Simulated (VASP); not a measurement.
# CdSe (Cadmoselite): structure and properties in VASP, part 5 of 7

Aim: relax CdSe (Cadmoselite) with PBE + D3(BJ), compute its properties on that cell and hold them against experiment. The start is a cell from a database of measured crystal structures.

VASP 6.6.1, plane waves and PAW; the level of theory is named at each step.

So far, gap on the k-mesh (eV): step 2 (full relaxation (PBE + D3(BJ))) 0.631; step 3 (second relaxation) 0.629; step 4 (single point with fields (PBE + D3(BJ))) 0.629; step 6 (density of states (PBE + D3(BJ))) 0.631. The relaxed cell has a = 4.320, c = 7.059 Å (conventional setting).

## Step 8: Optical spectrum (PBE + D3(BJ))

Level of this step: PBE with D3(BJ); plane waves and PAW (Cd, Se) (VASP).

LOPTICS sums transitions from filled to empty bands. The mesh is finer than in the run before. NBANDS is raised for it.

Input file INCAR:

```
SYSTEM = CdSe
PREC = Accurate
ENCUT = 400
EDIFF = 1E-06
NELM = 100
ISMEAR = 0
SIGMA = 0.05
LREAL = .FALSE.
ALGO = Normal
GGA = PE
IVDW = 12
NBANDS = 50
LORBIT = 11
LWAVE = .FALSE.
LCHARG = .FALSE.
KPAR = 4
LOPTICS = .TRUE.
NEDOS = 1500
CSHIFT = 0.1
```

Input file POSCAR:

```
CdSe
1.0
    4.3200884141      0.0000000000      0.0000000000
   -2.1600442071      3.7413063133      0.0000000000
    0.0000000000      0.0000000000      7.0588829386
Cd Se
2 2
Direct
    0.3333333333      0.6666666667      0.0007183513
    0.6666666667      0.3333333333      0.5007183513
    0.3333333333      0.6666666667      0.3760716487
    0.6666666667      0.3333333333      0.8760716487
```

Input file KPOINTS:

```
Automatic mesh
0
Gamma
9 9 5
0 0 0
```

Potentials, in the order of the species: Cd and Se (PBE family, release 64).

On the command line:

```bash
mpirun -np 4 vasp_std
```

Log:

```text
[... set-up lines as in an earlier step ...]
 entering main loop
       N       E                     dE             d eps       ncg     rms          rms(c)
DAV:   1     0.238610658361E+03    0.23861E+03   -0.13336E+04  3632   0.528E+02
DAV:   2     0.351146798057E+00   -0.23826E+03   -0.22069E+03  4094   0.178E+02
DAV:   3    -0.116478749911E+02   -0.11999E+02   -0.11899E+02  4340   0.423E+01
DAV:   4    -0.117060161433E+02   -0.58141E-01   -0.58129E-01  4144   0.295E+00
DAV:   5    -0.117063112238E+02   -0.29508E-03   -0.29508E-03  4208   0.185E-01    0.861E+00
DAV:   6    -0.109882875274E+02    0.71802E+00   -0.39245E-01  4274   0.559E+00    0.687E+00
DAV:   7    -0.109477886198E+02    0.40499E-01   -0.29285E-01  4204   0.177E+00    0.251E+00
DAV:   8    -0.109480720165E+02   -0.28340E-03   -0.28964E-02  4026   0.102E+00    0.391E-01
DAV:   9    -0.109484542037E+02   -0.38219E-03   -0.25971E-03  4134   0.325E-01    0.827E-02
DAV:  10    -0.109485547230E+02   -0.10052E-03   -0.29301E-04  4106   0.117E-01    0.619E-02
DAV:  11    -0.109486706956E+02   -0.11597E-03   -0.13002E-04  3908   0.368E-02    0.245E-02
DAV:  12    -0.109486741604E+02   -0.34648E-05   -0.19637E-06  4382   0.516E-03    0.721E-03
DAV:  13    -0.109486759118E+02   -0.17514E-05   -0.32490E-06  3666   0.614E-03    0.353E-03
DAV:  14    -0.109486759870E+02   -0.75203E-07   -0.69055E-08  3174   0.104E-03
   1 F= -.12203339E+02 E0= -.12203339E+02  d E =-.456267E-11
 optical routines
 imaginary and real dielectric function
 recalculating local potential from charge density
 direction            1
 direction            2
 direction            3
```

The job ended after 33 s (4 MPI ranks of AMD EPYC 7R43, shared host; peak memory 1.3 GiB; 2.2 min of CPU time).

OUTCAR, selected parts (step 8):

```text
   k-points           NKPTS =     36   k-points in BZ     NKDIM =     36   number of bands    NBANDS=     50

   NELECT =      36.0000    total number of electrons

 E-fermi :   1.0468

 k-point     1 :       0.0000    0.0000    0.0000
  band No.  band energies     occupation
    ...
     14       0.0952      2.00000
     15       0.0952      2.00000
     16       0.7860      2.00000
     17       0.8393      2.00000
     18       0.8393      2.00000
     19       1.4699      0.00000
     20       3.0357      0.00000
     21       6.6997      0.00000
     22       6.6997      0.00000
     23       6.9648      0.00000
    ...

 Edisp (eV)   -1.25466

  Total      -0.00958    -0.00958     0.00447     0.00000     0.00000     0.00000
  in kB      -0.13459    -0.13459     0.06275     0.00000     0.00000     0.00000
  external pressure =       -0.07 kB  Pullay stress =        0.00 kB

 POSITION                                       TOTAL-FORCE (eV/Angst)
 -----------------------------------------------------------------------------------
     -0.00000      2.49420      0.00507        -0.000000      0.000000      0.001672
      2.16004      1.24710      3.53451         0.000000     -0.000000      0.001672
     -0.00000      2.49420      2.65465         0.000000     -0.000000     -0.001672
      2.16004      1.24710      6.18409        -0.000000     -0.000000     -0.001672
 -----------------------------------------------------------------------------------
    total drift:                               -0.000000      0.000000     -0.000884

  FREE ENERGIE OF THE ION-ELECTRON SYSTEM (eV)
  ---------------------------------------------------
  free  energy   TOTEN  =       -12.2033389788 eV

  energy  without entropy=      -12.2033389788  energy(sigma->0) =      -12.20333898

 plasma frequency squared (from intraband transitions) (eV^2)
  --------------------------------------------------------------------------------------
       0.000      -0.000       0.000
      -0.000       0.000      -0.000
       0.000      -0.000       0.000

[... 13 parts as in an earlier step ...]

[... 3 further parts left out ...]
```

With so small a gap the low-energy part of the spectrum hangs on the few k-points near the gap and is not converged. These are independent-particle spectra without excitons or local fields, and fine structure depends on the mesh and on CSHIFT.

Numbers from this step:

```yaml
bands: 50
irreducible_k_points: 36
fermi_energy: 1.047 eV
pressure: -0.006881 GPa
```

The imaginary dielectric function has structure finer than the step of the table below, so its rows give means over 0.5 eV, whole bins alone (the curve runs from 0 to 25.0 eV). Peaks (eV: height): xx 0.63: 6.31, 2.92: 5.87, 3.67: 8.88, 4.56: 9.34, 5.07: 7.77, 6.17: 9.39, 7.37: 6.83; zz 0.69: 6.09, 3.61: 9.39, 4.12: 12.8, 4.50: 11.1, 5.01: 6.22, 6.32: 9.75, 7.43: 7.54.

Imaginary dielectric function against photon energy; means over each step:

| photon energy (eV) | xx | zz |
| --- | --- | --- |
| 0.5 | 2.97 | 2.52 |
| 1.0 | 1.04 | 1.38 |
| 1.5 | 2.23 | 2.59 |
| 2.0 | 2.03 | 1.56 |
| 2.5 | 2.37 | 2.54 |
| 3.0 | 4.27 | 3.75 |
| 3.5 | 6.31 | 5.49 |
| 4.0 | 6.52 | 9.90 |
| 4.5 | 8.26 | 9.13 |
| 5.0 | 6.53 | 5.46 |
| 5.5 | 5.76 | 4.88 |
| 6.0 | 8.34 | 7.89 |
| 6.5 | 7.15 | 8.16 |
| 7.0 | 6.53 | 5.54 |
| 7.5 | 6.02 | 6.31 |
| 8.0 | 3.53 | 3.21 |
| 8.5 | 2.82 | 2.77 |
| 9.0 | 2.27 | 2.31 |
| 9.5 | 1.84 | 2.00 |
| 10.0 | 1.43 | 1.52 |
| 10.5 | 1.48 | 1.28 |
| 11.0 | 1.33 | 1.24 |
| 11.5 | 1.03 | 1.04 |
| 12.0 | 0.771 | 0.866 |
| 12.5 | 0.750 | 0.821 |
| 13.0 | 0.837 | 0.779 |
| 13.5 | 0.774 | 0.809 |
| 14.0 | 0.878 | 0.944 |
| 14.5 | 0.686 | 0.711 |
| 15.0 | 0.685 | 0.640 |
| 15.5 | 0.688 | 0.701 |
| 16.0 | 0.533 | 0.497 |
| 16.5 | 0.461 | 0.429 |
| 17.0 | 0.516 | 0.466 |
| 17.5 | 0.518 | 0.438 |
| 18.0 | 0.386 | 0.355 |
| 18.5 | 0.376 | 0.384 |
| 19.0 | 0.433 | 0.411 |
| 19.5 | 0.411 | 0.430 |
| 20.0 | 0.409 | 0.452 |
| 20.5 | 0.402 | 0.435 |
| 21.0 | 0.412 | 0.444 |
| 21.5 | 0.365 | 0.383 |
| 22.0 | 0.326 | 0.325 |
| 22.5 | 0.286 | 0.273 |
| 23.0 | 0.290 | 0.284 |
| 23.5 | 0.302 | 0.290 |
| 24.0 | 0.254 | 0.239 |
| 24.5 | 0.206 | 0.203 |

The real dielectric function by photon energy:

| photon energy (eV) | xx | zz |
| --- | --- | --- |
| 0 | 9.40 | 9.23 |
| 1 | 6.64 | 6.49 |
| 2 | 8.61 | 7.58 |
| 3 | 6.72 | 7.64 |
| 4 | 5.19 | 9.31 |
| 5 | 3.59 | 2.60 |
| 6 | 3.02 | 3.49 |
| 7 | -1.54 | -1.10 |
| 8 | -2.70 | -2.35 |
| 9 | -1.67 | -1.34 |
| 10 | -0.940 | -1.41 |
| 11 | -0.788 | -0.816 |
| 12 | -0.437 | -0.237 |
| 13 | -0.0852 | -0.126 |
| 14 | -0.0195 | -0.0370 |
| 15 | 0.102 | 0.102 |
| 16 | 0.104 | 0.0241 |
| 17 | 0.297 | 0.259 |
| 18 | 0.277 | 0.343 |
| 19 | 0.417 | 0.418 |
| 20 | 0.434 | 0.460 |
| 21 | 0.397 | 0.388 |
| 22 | 0.417 | 0.395 |
| 23 | 0.503 | 0.499 |
| 24 | 0.431 | 0.452 |

The mean of ε2 over directions passes 5 % of its top at 0.30 eV, against a least direct gap of 0.63 eV on this mesh; what lies under the gap is the tail of the broadening by CSHIFT.

## Step 9: Band structure (PBE + D3(BJ) + SOC)

This step: PBE with D3(BJ), spin-orbit coupling; plane waves and PAW (Cd, Se) (VASP 6.6.1).

The mesh alone shows little of the dispersion and can miss band extrema, so KPOINTS_OPT adds a path through the symmetry points after the self-consistent cycle. Spin-orbit coupling needs spinors and the noncollinear program, where each band holds one electron.

Input file INCAR:

```
SYSTEM = CdSe
PREC = Accurate
ENCUT = 400
EDIFF = 1E-06
NELM = 100
ISMEAR = 0
SIGMA = 0.05
LREAL = .FALSE.
ALGO = Normal
GGA = PE
IVDW = 12
LNONCOLLINEAR = .TRUE.
MAGMOM = 0 0 0 0 0 0 0 0 0 0 0 0
NBANDS = 48
GGA_COMPAT = .FALSE.
LASPH = .TRUE.
LSORBIT = .TRUE.
LORBIT = 11
LWAVE = .FALSE.
LCHARG = .FALSE.
KPAR = 4
```

POSCAR is that of step 8.

Input file KPOINTS:

```
Automatic mesh
0
Gamma
5 5 3
0 0 0
```

Input file KPOINTS_OPT:

```
Line mode
16
Line-mode
Reciprocal
  0.00000000   0.00000000   0.00000000 GAMMA
  0.50000000   0.00000000   0.00000000 M

  0.50000000   0.00000000   0.00000000 M
  0.33333333   0.33333333   0.00000000 K

  0.33333333   0.33333333   0.00000000 K
  0.00000000   0.00000000   0.00000000 GAMMA

  0.00000000   0.00000000   0.00000000 GAMMA
  0.00000000   0.00000000   0.50000000 A

  0.00000000   0.00000000   0.50000000 A
  0.50000000   0.00000000   0.50000000 L

  0.50000000   0.00000000   0.50000000 L
  0.33333333   0.33333333   0.50000000 H

  0.33333333   0.33333333   0.50000000 H
  0.00000000   0.00000000   0.50000000 A

  0.50000000   0.00000000   0.50000000 L
  0.50000000   0.00000000   0.00000000 M

  0.33333333   0.33333333   0.00000000 K
  0.33333333   0.33333333   0.50000000 H
```

On the command line:

```bash
mpirun -np 4 vasp_ncl
```

Log:

```text
[... set-up lines as in an earlier step ...]
 entering main loop
       N       E                     dE             d eps       ncg     rms          rms(c)
DAV:   1     0.218705801870E+03    0.21871E+03   -0.14798E+04  1456   0.110E+03
DAV:   2     0.114942617862E+01   -0.21756E+03   -0.21148E+03  1632   0.307E+02
DAV:   3    -0.116702154535E+02   -0.12820E+02   -0.12750E+02  1736   0.737E+01
DAV:   4    -0.117931694287E+02   -0.12295E+00   -0.12286E+00  1600   0.686E+00
DAV:   5    -0.117942434230E+02   -0.10740E-02   -0.10739E-02  1696   0.584E-01    0.882E+00
DAV:   6    -0.110645254683E+02    0.72972E+00   -0.13688E+00  1696   0.118E+01    0.691E+00
DAV:   7    -0.110331019273E+02    0.31424E-01   -0.60269E-01  1600   0.415E+00    0.267E+00
DAV:   8    -0.110305433813E+02    0.25585E-02   -0.61819E-02  1536   0.260E+00    0.732E-01
DAV:   9    -0.110305295300E+02    0.13851E-04   -0.40098E-03  1624   0.592E-01    0.238E-01
DAV:  10    -0.110307904499E+02   -0.26092E-03   -0.17226E-03  1552   0.419E-01    0.652E-02
DAV:  11    -0.110309675377E+02   -0.17709E-03   -0.60629E-04  1536   0.284E-01    0.699E-02
DAV:  12    -0.110309805348E+02   -0.12997E-04   -0.81358E-05  1616   0.680E-02    0.132E-02
DAV:  13    -0.110309746663E+02    0.58685E-05   -0.17842E-05  1576   0.312E-02    0.568E-03
DAV:  14    -0.110309754378E+02   -0.77149E-06   -0.46983E-06  1520   0.135E-02
   1 F= -.12285638E+02 E0= -.12285638E+02  d E =-.712090E-13  mag=    -0.0000     0.0000     0.0000
 Start KPOINTS_OPT (optional k-point list driver)
k-point batch [1-15\144]
       N       E                     dE             ncg
DAV:   1     0.552873234816E+03   -0.45646E+04     1448
DAV:   2    -0.268738690167E+04   -0.32403E+04     1624
DAV:   3    -0.287007283015E+04   -0.18269E+03     1728
DAV:   4    -0.287189808896E+04   -0.18253E+01     1648
DAV:   5    -0.287191849826E+04   -0.20409E-01     1688
DAV:   6    -0.287191893411E+04   -0.43585E-03     1648
DAV:   7    -0.287191894670E+04   -0.12591E-04     1456
DAV:   8    -0.287191894712E+04   -0.42073E-06     1104
[...]
k-point batch [136-144\144]
       N       E                     dE             ncg
DAV:   1     0.602884879933E+04   -0.87548E+04      880
DAV:   2     0.415996314249E+04   -0.18689E+04      944
DAV:   3     0.405751956275E+04   -0.10244E+03     1048
DAV:   4     0.405658332381E+04   -0.93624E+00      888
DAV:   5     0.405657681716E+04   -0.65066E-02      960
DAV:   6     0.405657673812E+04   -0.79041E-04      928
DAV:   7     0.405657673679E+04   -0.13308E-05      824
DAV:   8     0.405657673676E+04   -0.32440E-07      616
```

The job ended after 2.9 min (4 MPI ranks; peak memory 1.5 GiB; 11 min of CPU time).

Parts of OUTCAR (step 9):

```text
   k-points           NKPTS =     15   k-points in BZ     NKDIM =     15   number of bands    NBANDS=     48

   NELECT =      36.0000    total number of electrons

 E-fermi :   1.2366

 k-point     1 :       0.0000    0.0000    0.0000
  band No.  band energies     occupation
    ...
     32       0.5859      1.00000
     33       0.9306      1.00000
     34       0.9306      1.00000
     35       0.9634      1.00000
     36       0.9634      1.00000
     37       1.4731      0.00000
     38       1.4731      0.00000
     39       3.0359      0.00000
     40       3.0359      0.00000
     41       6.4941      0.00000
    ...

 Edisp (eV)   -1.25466

  Total       0.00890     0.00890    -0.02536    -0.00000    -0.00000     0.00000
  in kB       0.12494     0.12494    -0.35613    -0.00000    -0.00000     0.00000
  external pressure =       -0.04 kB  Pullay stress =        0.00 kB

 POSITION                                       TOTAL-FORCE (eV/Angst)
 -----------------------------------------------------------------------------------
     -0.00000      2.49420      0.00507        -0.000000      0.000000      0.005723
      2.16004      1.24710      3.53451         0.000000     -0.000000      0.005723
     -0.00000      2.49420      2.65465        -0.000000      0.000000     -0.005723
      2.16004      1.24710      6.18409         0.000000      0.000000     -0.005723
 -----------------------------------------------------------------------------------
    total drift:                               -0.000000      0.000000     -0.000815

  FREE ENERGIE OF THE ION-ELECTRON SYSTEM (eV)
  ---------------------------------------------------
  free  energy   TOTEN  =       -12.2856384296 eV

  energy  without entropy=      -12.2856384296  energy(sigma->0) =      -12.28563843

 Spin-Orbit-Coupling matrix elements
 Ion:    1  E_soc:     -0.0578228
 Ion:    2  E_soc:     -0.0578228
 Ion:    3  E_soc:     -0.0393755
 Ion:    4  E_soc:     -0.0393755

 magnetization (x)
# of ion       s       p       d       tot
------------------------------------------
    1       -0.000   0.000  -0.000   0.000
    2       -0.000  -0.000   0.000  -0.000
    3       -0.000  -0.000   0.000  -0.000
    4        0.000   0.000   0.000   0.000
--------------------------------------------------
tot         -0.000   0.000   0.000  -0.000

 magnetization (y)
# of ion       s       p       d       tot
------------------------------------------
    1        0.000   0.000   0.000   0.000
    2        0.000   0.000   0.000   0.000
    3        0.000   0.000   0.000   0.000
    4        0.000   0.000   0.000   0.000
--------------------------------------------------
tot          0.000   0.000   0.000   0.000

 magnetization (z)
# of ion       s       p       d       tot
------------------------------------------
    1        0.000   0.000   0.000   0.000
    2        0.000   0.000   0.000   0.000
    3       -0.000   0.000   0.000   0.000
    4       -0.000   0.000   0.000   0.000
--------------------------------------------------
tot         -0.000   0.000   0.000   0.000

[... 7 parts as in an earlier step ...]

[... 9 further parts left out ...]
```

LASPH is switched on together with spin-orbit coupling, so the change from the scalar run holds both.

This step gave:

```
bands                             : 48
irreducible k-points              : 15
free energy (TOTEN)               : -12.29 eV
Fermi energy                      : 1.237 eV
pressure                          : -0.003542 GPa
least gap on mesh and path        : 0.5097 eV
least direct gap on mesh and path : 0.5097 eV
```

On-site spin-orbit energy by atom:

| atom | on-site spin-orbit energy (eV) |
| --- | --- |
| Cd1 | -0.0578 |
| Cd2 | -0.0578 |
| Se3 | -0.0394 |
| Se4 | -0.0394 |

Electronic bands along the path, in eV, zero at the valence-band top; v1 is the highest filled band, c1 the lowest empty one:

| point | v4 | v3 | v2 | v1 | c1 | c2 | c3 | c4 |
| --- | --- | --- | --- | --- | --- | --- | --- | --- |
| Γ | -0.03 | -0.03 | 0.00 | 0.00 | 0.51 | 0.51 | 2.07 | 2.07 |
| 0.53 of the way | -0.75 | -0.74 | -0.49 | -0.47 | 2.53 | 2.53 | 3.34 | 3.38 |
| M | -1.44 | -1.44 | -0.84 | -0.84 | 3.05 | 3.05 | 3.22 | 3.22 |
| 0.47 of the way | -1.60 | -1.54 | -1.30 | -1.26 | 3.66 | 3.70 | 4.01 | 4.04 |
| K | -1.98 | -1.95 | -1.73 | -1.73 | 4.12 | 4.12 | 4.44 | 4.63 |
| 0.53 of the way | -0.80 | -0.80 | -0.61 | -0.58 | 2.71 | 2.72 | 3.80 | 3.86 |
| Γ | -0.03 | -0.03 | 0.00 | 0.00 | 0.51 | 0.51 | 2.07 | 2.07 |
| 0.47 of the way | -0.33 | -0.33 | -0.10 | -0.10 | 1.49 | 1.49 | 2.15 | 2.15 |
| A | -0.39 | -0.39 | -0.39 | -0.39 | 2.22 | 2.22 | 2.22 | 2.22 |
| 0.53 of the way | -1.04 | -1.04 | -1.04 | -1.04 | 3.19 | 3.19 | 3.21 | 3.21 |
| L | -1.37 | -1.37 | -1.37 | -1.37 | 2.80 | 2.80 | 2.80 | 2.80 |
| 0.47 of the way | -1.32 | -1.32 | -1.25 | -1.25 | 3.22 | 3.22 | 3.29 | 3.29 |
| H | -1.25 | -1.25 | -1.20 | -1.20 | 3.56 | 3.56 | 3.63 | 3.63 |
| 0.53 of the way | -1.25 | -1.25 | -1.18 | -1.18 | 3.48 | 3.48 | 3.56 | 3.56 |
| A | -0.39 | -0.39 | -0.39 | -0.39 | 2.22 | 2.22 | 2.22 | 2.22 |
| jump to L | -1.37 | -1.37 | -1.37 | -1.37 | 2.80 | 2.80 | 2.80 | 2.80 |
| 0.47 of the way | -1.27 | -1.27 | -1.02 | -1.02 | 2.63 | 2.63 | 3.23 | 3.23 |
| M | -1.44 | -1.44 | -0.84 | -0.84 | 3.05 | 3.05 | 3.22 | 3.22 |
| jump to K | -1.98 | -1.95 | -1.73 | -1.73 | 4.12 | 4.12 | 4.44 | 4.63 |
| 0.53 of the way | -1.59 | -1.57 | -1.52 | -1.52 | 3.97 | 4.06 | 4.11 | 4.11 |
| H | -1.25 | -1.25 | -1.20 | -1.20 | 3.56 | 3.56 | 3.63 | 3.63 |

Of the projections kept (Cd, Se), the largest for each band there; the rest of the weight can lie on other orbitals:

| point | v4 | v3 | v2 | v1 | c1 | c2 | c3 | c4 |
| --- | --- | --- | --- | --- | --- | --- | --- | --- |
| Γ | Se 0.82 | Se 0.82 | Se 0.83 | Se 0.83 | Cd 0.59 | Cd 0.59 | Cd 0.67 | Cd 0.67 |
| M | Se 0.77 | Se 0.77 | Se 0.81 | Se 0.81 | Cd 0.54 | Cd 0.54 | Cd 0.67 | Cd 0.67 |
| K | Se 0.76 | Se 0.76 | Se 0.77 | Se 0.77 | Cd 0.63 | Cd 0.63 | Se 0.56 | Se 0.57 |
| Γ | Se 0.82 | Se 0.82 | Se 0.83 | Se 0.83 | Cd 0.59 | Cd 0.59 | Cd 0.67 | Cd 0.67 |
| A | Se 0.81 | Se 0.81 | Se 0.81 | Se 0.81 | Cd 0.53 | Cd 0.53 | Cd 0.53 | Cd 0.53 |
| L | Se 0.79 | Se 0.79 | Se 0.79 | Se 0.79 | Cd 0.64 | Cd 0.64 | Cd 0.63 | Cd 0.64 |

The gap moves by -0.12 eV against PBE with D3(BJ), which ran on another mesh.

(Part 5 of 7 ends here.)

[Lines on the potential files, build, host, timing and source positions are cut from VASP's logs without a mark.]

[Logs are printed without paths, hosts, clocks, repeated set-up lines and the standing remarks that a program may print on its own settings, such as how far it seeks lower states.]

[Hosts, paths, dates, database ids (printed as entryN), source tags and the programs' standing remarks are cut or masked in the printed files.]

[A measured line is paired with the nearest computed mode of its activity, which favours agreement.]

[In band tables of VASP the shares of atoms and orbitals are scaled to a sum of 1 inside the atoms' spheres.]
